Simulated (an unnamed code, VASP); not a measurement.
**TlCl: VASP beside the unnamed code**

Aim: how closely do two programs agree when they are given the same cell, functional and k mesh? The cell comes out of the VASP series on this material, whose earlier steps may have relaxed, scaled or displaced it; both programs get it as it stands.

Program: the unnamed code. Level of theory: plane waves, with VASP 6.6.1 beside it; band structure at LDA, spin-orbit coupling, single point at LDA, spin-orbit coupling and band structure at LDA. Results are calculated unless marked as measured.

## Step 1: The structure

The structure is cubic, space group Fm-3m (No. 225). The conventional cell has a = 6.439 Å, b = 6.439 Å, c = 6.439 Å, α = 90.00°, β = 90.00°, γ = 90.00°. Nearest to Tl lie 6 Cl at 3.22 Å. Cl has 6 Tl at 3.22 Å nearest. Farther neighbours and most contacts between anions are not listed.

## Step 2: unnamed code: band structure, LDA, spin-orbit coupling

The unnamed code runs on its fully relativistic PAW (standard-fr) files.

The same path points are solved in both programs, so levels can be compared one by one.

Contents of input.yaml:

```yaml
crystal:
  lattice:
    - [0.0, 3.219551, 3.219551]
    - [3.219551, 0.0, 3.219551]
    - [3.219551, 3.219551, 0.0]
  atoms:
    - { symbol: Tl, position: [0.0, 0.0, 0.0] }
    - { symbol: Cl, position: [0.5, 0.5, 0.5] }
hamiltonian:
  xc: lda
  pseudopotentials: { kind: paw_fr }
magnetization:
  noncollinear: true
  spin_orbit: true
kpoints:
  mp_grid: { grid: [8, 8, 8] }
  band_path:
    path:
      - [0.0, 0.0, 0.0]
      - [0.16667, 0.0, 0.16667]
      - [0.33333, 0.0, 0.33333]
      - [0.5, 0.0, 0.5]
      - [0.5, 0.08333, 0.58333]
      - [0.5, 0.18333, 0.68333]
      - [0.5, 0.25, 0.75]
      - [0.45, 0.3, 0.75]
      - [0.40833, 0.34167, 0.75]
      - [0.35, 0.35, 0.7]
      - [0.225, 0.225, 0.45]
      - [0.075, 0.075, 0.15]
      - [0.03333, 0.03333, 0.03333]
      - [0.23333, 0.23333, 0.23333]
      - [0.4, 0.4, 0.4]
      - [0.5, 0.5, 0.5]
      - [0.51667, 0.46667, 0.51667]
      - [0.55833, 0.38333, 0.55833]
      - [0.60833, 0.28333, 0.60833]
      - [0.60833, 0.25, 0.64167]
      - [0.55833, 0.25, 0.69167]
      - [0.51667, 0.25, 0.73333]
      - [0.5, 0.3, 0.7]
      - [0.5, 0.38333, 0.61667]
      - [0.5, 0.48333, 0.51667]
      - [0.475, 0.475, 0.55]
      - [0.425, 0.425, 0.65]
      - [0.38333, 0.38333, 0.73333]
      - [0.59167, 0.18333, 0.59167]
      - [0.55, 0.1, 0.55]
      - [0.5, 0.0, 0.5]
    npoints: 1
scf:
  occupations: { method: gaussian, width: 0.02 }
  n_extra_bands: 14
output:
  forces: true
  stress: true
  eigenvalues: true
  write_density: true
  write_potential: true
  elf: true
  volumetric_format: npy
```

On the command line:

```
$ dft run input.yaml --threads 2 --pin off --max-ram 4608MiB --backend cpu --events-out ev --progress --plain --runs-dir out
```

Numbers of over 12 decimals in the logs are rounded to 6 here.

The program printed:

```text
scf.n_extra_bands = 14 over 20 filled bands (N_el = 20.0): the run solves 34 bands
Engine: dft, aarch64-unknown-linux-gnu
Pseudopotentials: kind: paw_fr
Pseudopotential: Tl, paw_fr, valence charge 13, recommended cutoff 420 eV (normal), Tl.paw#standard-fr
Pseudopotential: Cl, paw_fr, valence charge 7, recommended cutoff 420 eV (normal), Cl.paw#standard-fr
Functional definition: SPW92
  exchange = slater_x
  correlation = pw_c
non-collinear run that drives no moment, with spin-orbit: no starting moment large enough to seed its density (crystal.atoms[].spin), no starting occupations that ask for one, no magnetisation constraint and no magnetic field, so the semilocal B_xc is pinned to zero
Crystal: 2 atoms, lattice volume = 66.745 Å³
Basis set: ecut = 420 eV, 1291 PW (Γ)
Bands: 34, of which v1, the nominal top of the filled ones, is band 20 counted from 1 (19 counted from 0)
Symmetry: 48 space group operations + 48 with time reversal
Magnetic group: BNS 225.117 (UNI 1619), of the structure as read, at distance tolerance 4.1e-5 Å
k-points: 29 of 512
Projection manifold: j_resolved (fully-relativistic pseudo-atomic orbitals)
Non-local potential: Tl, projectors of the file, l = 0: 2, l = 1: 4, l = 2: 4, l = 3: 2
Non-local potential: Cl, projectors of the file, l = 0: 2, l = 1: 4, l = 2: 4
PAW form: soft (Blöchl's): semilocal exchange-correlation on the pseudo side does not see the compensation charge
PAW frozen core: Tl, regenerated for the run's functional, and the local potential with it (the file was generated under x = pbe(κ = 0.804, μ = 0.219515), c = pbe(β = 0.066725))
PAW frozen core: Cl, regenerated for the run's functional, and the local potential with it (the file was generated under x = pbe(κ = 0.804, μ = 0.219515), c = pbe(β = 0.066725))
PAW one-centre angular grid: Tl, 590 points (default); XC on 64 Gauss nodes
PAW one-centre angular grid: Cl, 110 points (default); XC on 64 Gauss nodes
Initial density: superposition of atomic densities (chi_scale 0.1, normalization cell, long waves kept (reshape's long-wave potential 0.00 eV rms))
Initial wavefunctions: pseudopotential atomic-orbital guess
Functional: x = slater, c = lda
SCF iter   1: F=—  HF=-12227.026461 eV  |F-HF|=—  |Δ(HF+E_count)|=         —  Δρ=4.11e-2  dr2=2.15e0  dr2_m=0.00e0 (ungated)  ethr=3.10e-3  |M|=0.00e0 ∫|m|=0.00e0 μB  |m|>n=0.0e0 m-floor=0.0e0 τ_xc=0.0e0  β_m=0.30  ⟨swp⟩=6.9  Hψ=2473  notcnv=0  defer=70
preconditioner: auto → none  [insulator: Δε(μ)=1.182 eV  Ē_g=15.852 eV  σ=0.020 eV  W_gap=1.00  n_scr=14 (ndim 8)  ℏωp=20.3 eV  f_vac=0.012  D(μ)=0.00/eV (n_scr^D=0)  ε∞_Penn≈2.6]
SCF iter   2: F=—  HF=-12226.358727 eV  |F-HF|=—  |Δ(HF+E_count)|=   6.68e-1  Δρ=9.94e-3  dr2=1.02e-1  dr2_m=0.00e0 (ungated)  ethr=3.10e-3  |M|=0.00e0 ∫|m|=0.00e0 μB  |m|>n=0.0e0 m-floor=0.0e0 τ_xc=0.0e0  β_m=0.33  ⟨swp⟩=3.1  Hψ=1032  notcnv=0  defer=208
SCF iter   3: F=—  HF=-12226.327151 eV  |F-HF|=—  |Δ(HF+E_count)|=   3.16e-2  Δρ=4.99e-3  dr2=1.75e-2  dr2_m=0.00e0 (ungated)  ethr=5.09e-4  |M|=0.00e0 ∫|m|=0.00e0 μB  |m|>n=0.0e0 m-floor=0.0e0 τ_xc=0.0e0  β_m=0.46  ⟨swp⟩=3.0  Hψ=927  notcnv=0  defer=208
SCF iter   4: F=—  HF=-12226.324726 eV  |F-HF|=—  |Δ(HF+E_count)|=   2.43e-3  Δρ=1.70e-3  dr2=1.21e-3  dr2_m=0.00e0 (ungated)  ethr=8.77e-5  |M|=0.00e0 ∫|m|=0.00e0 μB  |m|>n=0.0e0 m-floor=0.0e0 τ_xc=0.0e0  β_m=0.60  ⟨swp⟩=2.1  Hψ=710  notcnv=0  defer=208
SCF iter   5: F=—  HF=-12226.325026 eV  |F-HF|=—  |Δ(HF+E_count)|=   3.00e-4  Δρ=1.06e-4  dr2=5.04e-6  dr2_m=0.00e0 (ungated)  ethr=6.03e-6  |M|=0.00e0 ∫|m|=0.00e0 μB  |m|>n=0.0e0 m-floor=0.0e0 τ_xc=0.0e0  β_m=0.75  ⟨swp⟩=2.2  Hψ=700  notcnv=0  defer=208
SCF iter   6: F=—  HF=-12226.325029 eV  |F-HF|=—  |Δ(HF+E_count)|=   3.03e-6  Δρ=1.01e-5  dr2=6.29e-8  dr2_m=0.00e0 (ungated)  ethr=5.00e-10  |M|=0.00e0 ∫|m|=0.00e0 μB  |m|>n=0.0e0 m-floor=0.0e0 τ_xc=0.0e0  β_m=0.83  ⟨swp⟩=13.6  Hψ=3889  notcnv=0
SCF iter   7: F=-12226.325029 eV  HF=-12226.325029 eV  |F-HF|=2.16e-10  |Δ(HF+E_count)|=   1.71e-8  Δρ=7.76e-7  dr2=2.56e-10  dr2_m=0.00e0 (ungated)  ethr=3.14e-10  |M|=0.00e0 ∫|m|=0.00e0 μB  |m|>n=0.0e0 m-floor=0.0e0 τ_xc=0.0e0  ⟨swp⟩=5.0  Hψ=2374  notcnv=0
SCF 1 converged in 7 iterations: F = -12226.325029 eV  dr2 = 2.56e-10
  greatest PAW one-centre occupation: 0.966 electrons in one spin orbital (limit 2), on the Tl atom at site 0 (counted from 0), in its partial waves of l = 2
NSCF: frozen V_eff on 31 k-points
SCF converged after 7 iterations
Magnetization: |M| = 0.0000 μB,  M = (+0.0000, +0.0000, +0.0000) μB
Absolute magnetization: 0.0000 μB (∫|m|)
  site 0: m = (+0.0000, +0.0000, +0.0000) μB, |m| = 0.0000 μB  (R = 1.33 Å)
  site 1: m = (+0.0000, +0.0000, +0.0000) μB, |m| = 0.0000 μB  (R = 1.33 Å)
Free energy (F): -12226.325029 eV
Harris-Foulkes:  -12226.325029 eV  (|F-HF|=2.16e-10)
Internal energy: -12226.325029 eV  (E = F + TS)
E sigma→0 (E₀):  -12226.325029 eV
Fermi energy:    4.327329 eV
--- Per-component energies (eV) ---
  E_band       = -76.313657
  E_kinetic    = 490.932134
  E_local      = -1353.185733  (includes V_loc(G=0)·N_el)
  E_nonlocal   = 351.297285
  E_hartree    = 483.308128
  E_xc         = -333.864720
  E_vxc        = -263.247415  (∫ρ·V_xc dr)
  E_paw        = -10525.549038  (= ΣΔE_a)
  E_vpaw       = -268.726677  (= ΣTr[D̂ρ^β])
  E_aug_tail   = 0.000131  (compensation charges beyond the density's cutoff)
  E_ewald      = -1339.344082
  E_core_change = 0.080867  (= ΣΔE_core)
  E_smearing   = -0.000000  (= −TS)
  E_closure    = 0.000000  (closes the sum)
  Σ components = -12226.325029   (vs F -12226.325029, Δ=0.00e0)
--- Forces (eV/Å), atoms counted from 1 ---
  atom   1  Tl    -0.00000000     0.00000000    -0.00000000
  atom   2  Cl     0.00000000    -0.00000000     0.00000000
  max |Σ_I F_I| component: 1.22e-29 eV/Å
--- Stress (GPa, compression-positive) ---
       -2.713839       0.000000       0.000000
       -0.000000      -2.713839       0.000000
        0.000000       0.000000      -2.713839
  P = ⅓ Tr σ = -2.7138 GPa (-27.138 kbar)
--- Band table (eV; the first three rows and the last of 29) ---
  k-point 0: bands = [... 16 lower, 1.5821, 1.5821, 1.5821, 1.5821, 8.5522, 8.5522, 10.7145, 10.7145, ... 10 higher]
  k-point 1: bands = [... 16 lower, 1.6025, 1.6025, 1.8129, 1.8129, 8.0269, 8.0269, 9.6124, 9.6124, ... 10 higher]
  k-point 2: bands = [... 16 lower, 1.6544, 1.6544, 2.3891, 2.3891, 6.8926, 6.8926, 8.4233, 8.4233, ... 10 higher]
  k-point 28: bands = [... 16 lower, 0.6621, 0.6621, 2.4283, 2.4283, 7.0533, 7.0533, 8.2504, 8.2504, ... 10 higher]
```

Elapsed: 20 s, on 2 threads of Arm Neoverse N1, shared host; peak memory 0.47 GiB; 38 s of CPU time.

## Step 3: VASP: band structure, LDA, spin-orbit coupling

The same cell, functional (in two slightly different forms), mesh and smearing now go to VASP, with its own data sets and cutoff.

Lines of VASP's logs that name or quote its potential files are left out.

Contents of INCAR:

```
SYSTEM = TlCl
PREC = Accurate
ENCUT = 400
EDIFF = 1E-06
NELM = 100
ISMEAR = 0
SIGMA = 0.02
LREAL = .FALSE.
ALGO = Normal
GGA = CA
LNONCOLLINEAR = .TRUE.
MAGMOM = 0 0 0 0 0 0
NBANDS = 32
GGA_COMPAT = .FALSE.
LASPH = .TRUE.
LSORBIT = .TRUE.
LORBIT = 11
LWAVE = .FALSE.
LCHARG = .FALSE.
KPAR = 4
ISIF = 2
```

Contents of POSCAR:

```
TlCl
1.0
    0.0000000000      3.2195510000      3.2195510000
    3.2195510000      0.0000000000      3.2195510000
    3.2195510000      3.2195510000      0.0000000000
Tl Cl
1 1
Direct
    0.0000000000      0.0000000000      0.0000000000
    0.5000000000      0.5000000000      0.5000000000
```

Contents of KPOINTS:

```
Automatic mesh
0
Gamma
8 8 8
0 0 0
```

Contents of KPOINTS_OPT:

```
Line mode
16
Line-mode
Reciprocal
  0.00000000   0.00000000   0.00000000 GAMMA
  0.50000000   0.00000000   0.50000000 X

  0.50000000   0.00000000   0.50000000 X
  0.50000000   0.25000000   0.75000000 W

  0.50000000   0.25000000   0.75000000 W
  0.37500000   0.37500000   0.75000000 K

  0.37500000   0.37500000   0.75000000 K
  0.00000000   0.00000000   0.00000000 GAMMA

  0.00000000   0.00000000   0.00000000 GAMMA
  0.50000000   0.50000000   0.50000000 L

  0.50000000   0.50000000   0.50000000 L
  0.62500000   0.25000000   0.62500000 U

  0.62500000   0.25000000   0.62500000 U
  0.50000000   0.25000000   0.75000000 W

  0.50000000   0.25000000   0.75000000 W
  0.50000000   0.50000000   0.50000000 L

  0.50000000   0.50000000   0.50000000 L
  0.37500000   0.37500000   0.75000000 K

  0.62500000   0.25000000   0.62500000 U
  0.50000000   0.00000000   0.50000000 X
```

The projector-augmented-wave data sets are Tl_d and Cl (LDA family, release 64).

On the command line:

```
$ mpirun -np 4 vasp_ncl
```

The program printed:

```text
[banner, memory and clock lines left out]
running    4 mpi-ranks, on    1 nodes
 distrk:  each k-point on    1 cores,    4 groups
 distr:  one band on    1 cores,    1 groups

 POSCAR found type information on POSCAR TlCl
 POSCAR found :  2 types and       2 ions
 LDA part: xc-table for (Slater(with rela. corr.)+CA(PZ))
 , standard interpolation
 POSCAR, INCAR and KPOINTS ok, starting setup
 FFT: planning ... GRIDC
 FFT: planning ... GRID_SOFT
 FFT: planning ... GRID
 WAVECAR not read
 entering main loop
       N       E                     dE             d eps       ncg     rms          rms(c)
DAV:   1     0.957370182981E+02    0.95737E+02   -0.82855E+03  1944   0.879E+02
DAV:   2    -0.197743510824E+01   -0.97714E+02   -0.93853E+02  2176   0.221E+02
DAV:   3    -0.736338379900E+01   -0.53859E+01   -0.53592E+01  2240   0.449E+01
DAV:   4    -0.741658076804E+01   -0.53197E-01   -0.53185E-01  2216   0.522E+00
DAV:   5    -0.741749420822E+01   -0.91344E-03   -0.91342E-03  2240   0.693E-01    0.358E+00
DAV:   6    -0.710026656555E+01    0.31723E+00   -0.58226E-01  2120   0.424E+00    0.233E+00
DAV:   7    -0.708462594436E+01    0.15641E-01   -0.12062E-01  2200   0.156E+00    0.131E+00
DAV:   8    -0.708163964918E+01    0.29863E-02   -0.13807E-02  2168   0.764E-01    0.602E-01
DAV:   9    -0.708132658439E+01    0.31306E-03   -0.65340E-04  2216   0.189E-01    0.127E-01
DAV:  10    -0.708126477750E+01    0.61807E-04   -0.95735E-04  2136   0.161E-01    0.510E-02
DAV:  11    -0.708130946546E+01   -0.44688E-04   -0.17123E-04  2152   0.710E-02    0.128E-02
DAV:  12    -0.708130563708E+01    0.38284E-05   -0.26989E-05  2160   0.286E-02    0.842E-03
DAV:  13    -0.708130563831E+01   -0.12244E-08   -0.28174E-06  1984   0.963E-03
   1 F= -.70813056E+01 E0= -.70813056E+01  d E =-.126351E-17  mag=    -0.0000    -0.0000    -0.0000
 Start KPOINTS_OPT (optional k-point list driver)
k-point batch [1-29\160]
       N       E                     dE             ncg
DAV:   1    -0.525473309568E+03   -0.11340E+05     1944
DAV:   2    -0.331242907236E+04   -0.27870E+04     2296
DAV:   3    -0.345700338359E+04   -0.14457E+03     2280
DAV:   4    -0.345836925790E+04   -0.13659E+01     2240
DAV:   5    -0.345839325532E+04   -0.23997E-01     2296
DAV:   6    -0.345839387737E+04   -0.62205E-03     2280
DAV:   7    -0.345839389715E+04   -0.19777E-04     2288
DAV:   8    -0.345839389782E+04   -0.66655E-06     1872
[...]
k-point batch [146-160\160]
       N       E                     dE             ncg
DAV:   1     0.667020429835E+04   -0.84860E+04     1008
DAV:   2     0.525804870323E+04   -0.14122E+04     1176
DAV:   3     0.518768262154E+04   -0.70366E+02     1136
DAV:   4     0.518706519458E+04   -0.61743E+00     1184
DAV:   5     0.518705352265E+04   -0.11672E-01     1184
DAV:   6     0.518705320809E+04   -0.31456E-03     1200
DAV:   7     0.518705319803E+04   -0.10061E-04     1184
DAV:   8     0.518705319768E+04   -0.34978E-06     1040
```

From OUTCAR (step 3):

```text
ion  position               nearest neighbor table
   1  0.000  0.000  0.000-   2 3.22   2 3.22   2 3.22   2 3.22   2 3.22   2 3.22
   2  0.500  0.500  0.500-   1 3.22   1 3.22   1 3.22   1 3.22   1 3.22   1 3.22

  LATTYP: Found a face centered cubic cell.
 ALAT       =     6.4391020000

 Subroutine GETGRP returns: Found 48 space group operations
 (whereof 48 operations were pure point group operations)

The static configuration has the point symmetry O_h .

 Found     29 irreducible k-points:

   k-points           NKPTS =     29   k-points in BZ     NKDIM =     29   number of bands    NBANDS=     32

   dimension x,y,z NGX =    30 NGY =   30 NGZ =   30
   dimension x,y,z NGXF=    60 NGYF=   60 NGZF=   60

   ENCUT  =  400.0 eV  29.40 Ry    5.42 a.u.   7.43  7.43  7.43*2*pi/ulx,y,z

   NELECT =      20.0000    total number of electrons

 k-points in reciprocal lattice and weights: Automatic mesh
   0.00000000  0.00000000  0.00000000       0.002
   0.12500000  0.00000000  0.00000000       0.016
   0.25000000  0.00000000  0.00000000       0.016
   0.37500000  0.00000000  0.00000000       0.016
   0.50000000  0.00000000  0.00000000       0.008
   0.12500000  0.12500000  0.00000000       0.012
   0.25000000  0.12500000  0.00000000       0.047
   0.37500000  0.12500000  0.00000000       0.047
   0.50000000  0.12500000  0.00000000       0.047
[...]
-0.37500000  0.50000000  0.12500000       0.023
  -0.25000000  0.50000000  0.25000000       0.012

 average (electrostatic) potential at core
       1 -86.6650       2 -96.8349

 E-fermi :   1.4373

 k-point     1 :       0.0000    0.0000    0.0000
  band No.  band energies     occupation
    ...
     16      -0.6348      1.00000
     17      -0.4628      1.00000
     18      -0.4628      1.00000
     19      -0.4628      1.00000
     20      -0.4628      1.00000
     21       6.6942      0.00000
     22       6.6942      0.00000
     23       8.6742      0.00000
     24       8.6742      0.00000
     25       8.6742      0.00000
    ...

 k-point     2 :       0.1250    0.0000    0.0000
  band No.  band energies     occupation
    ...
     16      -0.5677      1.00000
     17      -0.4425      1.00000
     18      -0.4425      1.00000
     19      -0.2273      1.00000
     20      -0.2273      1.00000
     21       6.1367      0.00000
     22       6.1367      0.00000
     23       7.5836      0.00000
     24       7.5836      0.00000
     25       8.0915      0.00000
    ...

 k-point     3 :       0.2500    0.0000    0.0000
  band No.  band energies     occupation
    ...
     16      -0.4844      1.00000
     17      -0.3910      1.00000
     18      -0.3910      1.00000
     19       0.3559      1.00000
     20       0.3559      1.00000
     21       4.9433      0.00000
     22       4.9433      0.00000
     23       6.4267      0.00000
     24       6.4267      0.00000
     25       7.1989      0.00000
    ...

  Total       -1.1252132     -1.1252132     -1.1252132     -0.0000000      0.0000000     -0.0000000
  in kB      -27.0103051    -27.0103051    -27.0103051     -0.0000000      0.0000000     -0.0000000
  external PRESSURE =     -27.0103051 kB  Pullay stress =       0.0000000 kB

  energy-cutoff  :      400.00
  volume of cell :       66.74
      direct lattice vectors                 reciprocal lattice vectors
     0.000000000  3.219551000  3.219551000    -0.155301158  0.155301158  0.155301158
     3.219551000  0.000000000  3.219551000     0.155301158 -0.155301158  0.155301158
     3.219551000  3.219551000  0.000000000     0.155301158  0.155301158 -0.155301158

 POSITION                                       TOTAL-FORCE (eV/Angst)
 -----------------------------------------------------------------------------------
      0.00000      0.00000      0.00000        -0.000000     -0.000000     -0.000000
      3.21955      3.21955      3.21955         0.000000      0.000000      0.000000
 -----------------------------------------------------------------------------------
    total drift:                                0.000000      0.000000      0.000000

  FREE ENERGIE OF THE ION-ELECTRON SYSTEM (eV)
  ---------------------------------------------------
  free  energy   TOTEN  =        -7.0813056383 eV

  energy  without entropy=       -7.0813056383  energy(sigma->0) =       -7.08130564

 Spin-Orbit-Coupling matrix elements
 Ion:    1  E_soc:     -0.3745572
 Ion:    2  E_soc:     -0.0048455

 total charge
# of ion       s       p       d       tot
------------------------------------------
    1        1.308   0.132   9.660  11.099
    2        1.600   3.455   0.000   5.055
--------------------------------------------------
tot          2.907   3.587   9.660  16.154

 magnetization (x)
# of ion       s       p       d       tot
------------------------------------------
    1        0.000  -0.000   0.000   0.000
    2        0.000  -0.000   0.000  -0.000
--------------------------------------------------
tot          0.000  -0.000   0.000   0.000

 magnetization (y)
# of ion       s       p       d       tot
------------------------------------------
    1       -0.000  -0.000  -0.000  -0.000
    2        0.000   0.000   0.000   0.000
--------------------------------------------------
tot         -0.000  -0.000  -0.000  -0.000

 magnetization (z)
# of ion       s       p       d       tot
------------------------------------------
    1        0.000  -0.000   0.000   0.000
    2       -0.000   0.000   0.000   0.000
--------------------------------------------------
tot          0.000   0.000   0.000   0.000

[... 3 further parts left out ...]
```

VASP adds spin-orbit coupling inside the spheres on scalar-relativistic partial waves, which describe the 6p1/2 states imperfectly, so such gaps can be off by a tenth of an eV or more.

(Continued in part 2 of 2.)

[Lines on the potential files, build, host, timing and source positions are cut from VASP's logs without a mark.]

[Logs are printed without paths, hosts, clocks, repeated set-up lines and the standing remarks that a program may print on its own settings, such as how far it seeks lower states.]

[Hosts, paths, dates, database ids (printed as entryN), source tags and the programs' standing remarks are cut or masked in the printed files.]
